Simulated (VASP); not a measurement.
# Na4B in VASP: a series of runs, part 2 of 2

VASP 6.6.1. The steps go on from the part before.

## 3. Single point, PBEsol

The input, INCAR:

```
PREC     = Accurate       # precision mode
ENCUT    = 520            # plane-wave cutoff, eV
EDIFF    = 1E-7           # SCF threshold, eV
ISMEAR   = 0              # smearing method
SIGMA    = 0.1            # smearing width, eV
LREAL    = F              # projectors in reciprocal space
LASPH    = T              # aspherical terms in the spheres
NELM     = 100            # most SCF steps
ALGO     = Normal         # electronic algorithm
ISIF     = 2              # what is computed and relaxed
LWAVE    = F              # write WAVECAR
LCHARG   = F              # write CHGCAR
LDIPOL   = T            
IDIPOL   = 3            
DIPOL    = 0.5 0.5 0.510
GGA      = PS             # functional
NBANDS   = 24             # bands
```

The input, KPOINTS:

```
Automatic mesh
0
Gamma
  9 9 1
```

The input, POSCAR:

```
Na4B
1.0
    3.7196409407      0.0000000000      0.0000000000
   -1.8598204703      3.2213035476      0.0000000000
    0.0000000000      0.0000000000     28.0925764669
Na B
4 1
Direct
    0.6666666666      0.3333333333      0.3025710373
    0.3333333333      0.6666666667      0.4104592840
    0.6666666666      0.3333333333      0.5183475307
    0.3333333333      0.6666666667      0.6262357775
    0.5833333334      1.1666666667      0.6933567280
```

Potentials or basis: VASP PAW PBE potentials, release 64 (Na_pv, B).

On the command line:

```bash
$ cat potpaw_PBE.64/Na_pv/POTCAR potpaw_PBE.64/B/POTCAR > POTCAR
$ mpirun -np 1 vasp_std > vasp.out
```

OUTCAR:

```text
PREC = Accurate
   ENCUT = 520
   EDIFF = 1E-7
   ISMEAR = 0
   LREAL = F
   LASPH = T
   NELM = 100
   ISIF = 2
   GGA = PS

 ion  position               nearest neighbor table
   1  0.667  0.333  0.303-
   2  0.333  0.667  0.410-
   3  0.667  0.333  0.518-
   4  0.333  0.667  0.626-   5 2.48
   5  0.583  0.167  0.693-   4 2.48

  LATTYP: Found a hexagonal cell.
 ALAT       =     3.7196409407
 C/A-ratio  =     7.5524968444

  Lattice vectors:

 A1 = (   3.7196409407,   0.0000000000,   0.0000000000)
 A2 = (  -1.8598204703,   3.2213035476,   0.0000000000)
 A3 = (   0.0000000000,   0.0000000000,  28.0925764669)

Analysis of symmetry for initial positions (statically):
=====================================================================
 Subroutine PRICEL returns:
 Original cell was already a primitive cell.

 Routine SETGRP: Setting up the symmetry group for a
 hexagonal supercell.

 Subroutine GETGRP returns: Found  2 space group operations
 (whereof  2 operations were pure point group operations)
 out of a pool of 24 trial point group operations.

The static configuration has the point symmetry C_1h.

Analysis of symmetry for dynamics (positions and initial velocities):
=====================================================================
 Subroutine PRICEL returns:
 Original cell was already a primitive cell.

 Routine SETGRP: Setting up the symmetry group for a
 hexagonal supercell.

 Subroutine GETGRP returns: Found  2 space group operations
 (whereof  2 operations were pure point group operations)
 out of a pool of 24 trial point group operations.

The dynamic configuration has the point symmetry C_1h.

 Subroutine INISYM returns: Found  2 space group operations
 (whereof  2 operations are pure point group operations),
 and found     1 'primitive' translations

----------------------------------------------------------------------------------------

                                     Primitive cell

  volume of cell :     336.6079

  direct lattice vectors                    reciprocal lattice vectors
     3.719640941  0.000000000  0.000000000     0.268843153  0.155216667  0.000000000
    -1.859820470  3.221303548  0.000000000     0.000000000  0.310433334  0.000000000
     0.000000000  0.000000000 28.092576467     0.000000000  0.000000000  0.035596593

  length of vectors
     3.719640941  3.719640941 28.092576467     0.310433334  0.310433334  0.035596593

  position of ions in fractional coordinates (direct lattice)
     0.666666667  0.333333333  0.302571037
     0.333333333  0.666666667  0.410459284
     0.666666667  0.333333333  0.518347531
     0.333333333  0.666666667  0.626235777
     0.583333333  0.166666667  0.693356728

  ion indices of the primitive-cell ions
   primitive index   ion index
                 1           1
                 2           2
                 3           3
                 4           4
                 5           5

[... 28 lines left out ...]
  0.000000  0.000000  0.000000      1.000000
  0.111111  0.000000  0.000000      4.000000
  0.000000  0.111111  0.000000      2.000000
  0.222222  0.000000  0.000000      4.000000
  0.000000  0.222222  0.000000      2.000000
  0.333333  0.000000  0.000000      4.000000
[... 16 lines left out ...]
 -0.222222 -0.444444  0.000000      4.000000
  0.444444  0.333333  0.000000      4.000000
   k-points           NKPTS =     25   k-points in BZ     NKDIM =     25   number of bands    NBANDS=     24
   number of dos      NEDOS =    301   number of ions     NIONS =      5
   total plane-waves  NPLWV = 164640
   dimension x,y,z NGX =    28 NGY =   28 NGZ =  210
   dimension x,y,z NGXF=    56 NGYF=   56 NGZF=  420
   ions per type =               4   1
   NGX,Y,Z   is equivalent  to a cutoff of  12.51, 12.51, 12.43 a.u.
   NGXF,Y,Z  is equivalent  to a cutoff of  25.03, 25.03, 24.85 a.u.
 SYSTEM =  unknown system
   PREC   = accura    normal or accurate (medium, high low for compatibility)
   ISTART =      0    job   : 0-new  1-cont  2-samecut
   ICHARG =      2    charge: 1-file 2-atom 10-const
   ISPIN  =      1    spin polarized calculation?
   LNONCOLLINEAR =      F non collinear calculations
   LSORBIT =      F    spin-orbit coupling
   LASPH  =      T    aspherical Exc in radial PAW
   ENCUT  =  520.0 eV  38.22 Ry    6.18 a.u.   6.92  6.92 52.23*2*pi/ulx,y,z
   NELM   =    100;   NELMIN=  2; NELMDL= -5     # of ELM steps
   EDIFF  = 0.1E-06   stopping-criterion for ELM
   LREAL  =      F    real-space projection
   EDIFFG = 0.1E-05   stopping-criterion for IOM
   NSW    =      0    number of steps for IOM
   IBRION =     -1    ionic relax: 0-MD 1-quasi-New 2-CG
   NFREE  =      0    steps in history (QN), initial steepest desc. (CG)
   ISIF   =      2    stress and relaxation
   ISYM   =      2    0-nonsym 1-usesym 2-fastsym
   POTIM  = 0.5000    time-step for ionic-motion
   TEBEG  =    0.0;   TEEND  =   0.0 temperature during run
   PSTRESS=    0.0 pullay stress
   NELECT =      31.0000    total number of electrons
   NUPDOWN=      -1.0000    fix difference up-down
   EMIN   =  10.00;   EMAX   =-10.00  energy-range for DOS
   EFERMI =   0.00;   METHOD = LEGACY
   ISMEAR =     0;   SIGMA  =   0.10  broadening in eV -4-tet -1-fermi 0-gaus
   EFERMI_NEDOS =   21; number of points for ismear=-14 and -15
   IALGO  =     38    algorithm
   IMIX   =      4    mixing-type and parameters
     AMIX     =   0.40;   BMIX     =  1.00
     AMIX_MAG =   1.60;   BMIX_MAG =  1.00
  volume/ion in A,a.u.               =      67.32       454.31
  Fermi-wavevector in a.u.,A,eV,Ry     =   0.739300  1.397074  7.436459  0.546564
  Thomas-Fermi vector in A             =   1.833430
   LORBIT       =      0    0 simple, 1 ext, 2 COOP (PROOUT), +10 PAW based schemes
   GGA     = PS    functional components
   LHFCALC =     F    Hartree Fock is set to
   AEXX    =    0.0000 exact exchange contribution
   IVDW    =     0    specifies the selected vdW correction
   LEPSILON=     F    determine dielectric tensor
   LRPA    =     F    only Hartree local field effects (RPA)
 non-spin polarized calculation
 Gauss-broadening in eV      SIGMA  =   0.10
  energy-cutoff  :      520.00
  volume of cell :      336.61
 maximum number of plane-waves:      9103
   NGX = 13   NGY = 13   NGZ =105

 number of electron      30.9999982 magnetization

 dipolmoment           0.000000      0.000000      0.134016 electrons x Angstroem

 Free energy of the ion-electron system (eV)
  ---------------------------------------------------
  ext. energy  EPLUGINS =         0.00000000
  ---------------------------------------------------
  free energy    TOTEN  =        -7.36628933 eV

  energy without entropy =       -7.35055807  energy(sigma->0) =       -7.35842370

 E-fermi :  -1.9240     XC(G=0):  -3.7684

 val. band max:       -1.9294687989   @ k =  -0.4444   0.2222   0.0000
 cond. band min:      -1.8598880111   @ k =   0.1111   0.1111   0.0000
 fundamental gap:      0.0695807877
 Fermi energy:        -1.9240002065

 k-point     1 :       0.0000    0.0000    0.0000
  band No.  band energies     occupation
      1     -26.8814      2.00000
      2     -26.8483      2.00000
      3     -26.8483      2.00000
      4     -26.7364      2.00000
      5     -26.7194      2.00000
      6     -26.7194      2.00000
[... 637 lines left out ...]
     23       1.6345      0.00000
     24       1.9333      0.00000

 [... further k-points ...]

------------------------ aborting loop because EDIFF is reached ----------------------------------------

 vacuum level on the upper side and lower side of the slab       (xc-potential included)         0.915        -1.095

  FORCE on cell =-STRESS in cart. coord.  units (eV):
  Direction    XX          YY          ZZ          XY          YZ          ZX
  --------------------------------------------------------------------------------------
  -------------------------------------------------------------------------------------
  Total       -1.9618584     -1.1435836      0.0004424     -0.0000000      0.8728623      0.0000000
  in kB       -9.3380029     -5.4431997      0.0021058     -0.0000000      4.1546272      0.0000000
  external PRESSURE =      -4.9263656 kB  Pullay stress =       0.0000000 kB

 VOLUME and BASIS-vectors are now :
 -----------------------------------------------------------------------------
  energy-cutoff  :      520.00
  volume of cell :      336.61
      direct lattice vectors                 reciprocal lattice vectors
     3.719640941  0.000000000  0.000000000     0.268843153  0.155216667  0.000000000
    -1.859820470  3.221303548  0.000000000     0.000000000  0.310433334  0.000000000
     0.000000000  0.000000000 28.092576467     0.000000000  0.000000000  0.035596593

 POSITION                                       TOTAL-FORCE (eV/Angst)
 -----------------------------------------------------------------------------------
      1.85982      1.07377      8.50000        -0.000000     -0.000008      0.012967
     -0.00000      2.14754     11.53086         0.000000      0.000008     -0.018629
      1.85982      1.07377     14.56172         0.000000      0.000519     -0.002439
     -0.00000      2.14754     17.59258        -0.000000     -0.464238      0.010103
      1.85982      0.53688     19.47818         0.000000      0.463719     -0.002001
 -----------------------------------------------------------------------------------
    total drift:                               -0.000000     -0.000033      0.000074

  FREE ENERGIE OF THE ION-ELECTRON SYSTEM (eV)
  ---------------------------------------------------
  free  energy   TOTEN  =        -7.3662893268 eV

  energy  without entropy=       -7.3505580731  energy(sigma->0) =       -7.35842370

 vacuum level on the upper side and lower side of the slab         2.950         0.903
```

It took 12 min on 1 thread of AMD EPYC, shared host; peak memory 0.48 GiB.

Results:

```
Free energy            : -7.3663 eV
Largest force          : 0.464 eV/Å
Band gap on the k mesh : zero (an odd number of electrons rules out a gap without spin polarisation)
```

Forces on the atoms (eV/Å):
```
Na   0.000  0.000  0.013
Na   0.000  0.000 -0.019
Na   0.000  0.001 -0.002
Na   0.000 -0.464  0.010
B    0.000  0.464 -0.002
```

Levels at points of the mesh, in eV from the Fermi level:
| k point | band 14 | band 15 | band 16 | band 17 | band 18 | band 19 |
| --- | --- | --- | --- | --- | --- | --- |
| (0.00, 0.00, 0.00) | -3.08 | -2.38 | -1.40 | -0.37 | 0.62 | 2.15 |

Caveat: the PAW data sets were made with another functional, which shifts forces and pressure a little.

## 4. Single point, PBEsol

The input, INCAR:

```
PREC = Accurate ; ENCUT = 520
EDIFF = 1E-6 ; ISMEAR = 0
SIGMA = 0.1 ; LREAL = F
LASPH = T ; NELM = 100
ALGO = Normal ; ISIF = 2
LWAVE = F ; LCHARG = F
LDIPOL = T ; IDIPOL = 3
DIPOL = 0.5 0.5 0.510 ; GGA = PS
NBANDS = 24
```

KPOINTS is that of step 3.

The input, POSCAR:

```
Na4B
1.0
    3.7196409407      0.0000000000      0.0000000000
   -1.8598204703      3.2213035476      0.0000000000
    0.0000000000      0.0000000000     28.0925764669
Na B
4 1
Direct
    0.6666666667      0.3333333333      0.3025710373
    0.3333333333      0.6666666666      0.4104592840
    0.6666666667      0.3333333333      0.5183475307
    0.3333333333      0.6666666666      0.6262357775
    0.8333333333      0.9166666666      0.6933797852
```

On the command line:

```bash
$ cat potpaw_PBE.64/Na_pv/POTCAR potpaw_PBE.64/B/POTCAR > POTCAR
$ mpirun -np 1 vasp_std > vasp.out
```

It took 11 min on 1 thread of AMD EPYC, shared host; peak memory 0.45 GiB.

The run converged. Its results:

```
Free energy            : -7.3666 eV
Largest force          : 0.464 eV/Å
Band gap on the k mesh : zero (an odd number of electrons rules out a gap without spin polarisation)
```

Forces in eV/Å, atoms in the order of the input:
```
Na   0.000  0.000  0.013
Na   0.000  0.000 -0.018
Na   0.000  0.000 -0.003
Na  -0.402 -0.232  0.010
B    0.402  0.232 -0.002
```

Levels at points of the mesh, in eV from the Fermi level:
| k point | band 13 | band 14 | band 15 | band 16 | band 17 | band 18 | band 19 | band 20 |
| --- | --- | --- | --- | --- | --- | --- | --- | --- |
| (0.00, 0.00, 0.00) | -6.11 | -3.08 | -2.38 | -1.40 | -0.37 | 0.62 | 2.15 | 2.50 |

Caveat: the PAW data sets were made with another functional, which shifts forces and pressure a little.

## 5. Single point, PBEsol

The input, INCAR:

```
PREC = Accurate
ENCUT = 520
EDIFF = 1E-6
ISMEAR = 0
SIGMA = 0.1
LREAL = F
LASPH = T
NELM = 60
ALGO = Normal
ISIF = 2
LWAVE = F
LCHARG = F
LDIPOL = T
IDIPOL = 3
DIPOL = 0.5 0.5 0.508
GGA = PS
NBANDS = 24
```

KPOINTS is that of step 4.

POSCAR: that of step 4 with these lines changed.

```diff
@@ -12,2 +12,2 @@
     0.3333333333      0.6666666666      0.6262357775
-    0.8333333333      0.9166666666      0.6933797852
+    0.3333333333      1.1666666666      0.6809317514
```

On the command line:

```bash
$ cat potpaw_PBE.64/Na_pv/POTCAR potpaw_PBE.64/B/POTCAR > POTCAR
$ mpirun -np 1 vasp_std > vasp.out
```

Wall time 13 min (1 thread of AMD EPYC, shared host); peak memory 0.46 GiB.

Results (log left out):

- Free energy: -7.3076 eV
- Largest force: 0.580 eV/Å
- Band gap on the k mesh: zero (an odd number of electrons rules out a gap without spin polarisation)

Forces in eV/Å, atoms in the order of the input:
```
Na   0.000  0.000  0.009
Na   0.000  0.000 -0.016
Na  -0.001  0.000  0.011
Na   0.000  0.000 -0.580
B    0.000  0.000  0.576
```

Levels at points of the mesh, in eV from the Fermi level:
| k point | band 12 | band 13 | band 14 | band 15 | band 16 | band 17 | band 18 | band 19 | band 20 | band 21 |
| --- | --- | --- | --- | --- | --- | --- | --- | --- | --- | --- |
| (0.00, 0.00, 0.00) | -23.80 | -6.20 | -3.06 | -2.32 | -1.31 | -0.27 | 0.77 | 2.25 | 2.30 | 2.63 |

Caveat: the PAW data sets were made with another functional, which shifts forces and pressure a little.

## 6. Summary

```tsv
cell	gap on the mesh (eV)	largest force (eV/Å)
a = 3.720, b = 3.720, c = 28.093 Å, angles 90.0, 90.0, 120.0°, 5 atoms, atomic positions A	none	0.02
a = 3.720, b = 3.720, c = 28.093 Å, angles 90.0, 90.0, 120.0°, 5 atoms, atomic positions B	none	0.46
a = 3.720, b = 3.720, c = 28.093 Å, angles 90.0, 90.0, 120.0°, 5 atoms, atomic positions C	none	0.46
a = 3.720, b = 3.720, c = 28.093 Å, angles 90.0, 90.0, 120.0°, 5 atoms, atomic positions D	none	0.58
```

Alike in all rows: task single point; level PBEsol; potentials or basis VASP PAW PBE potentials, release 64 (Na_pv, B); no spin polarisation; k mesh 9 × 9 × 1; cutoff (eV) 520; smearing gaussian 0.1 eV.

Caveats: the PAW data sets were made with another functional, which shifts forces and pressure a little.

Absolute energies hang on the potentials; compare differences alone.

The gap in the log of VASP goes by the Fermi energy; the results here count the filled bands.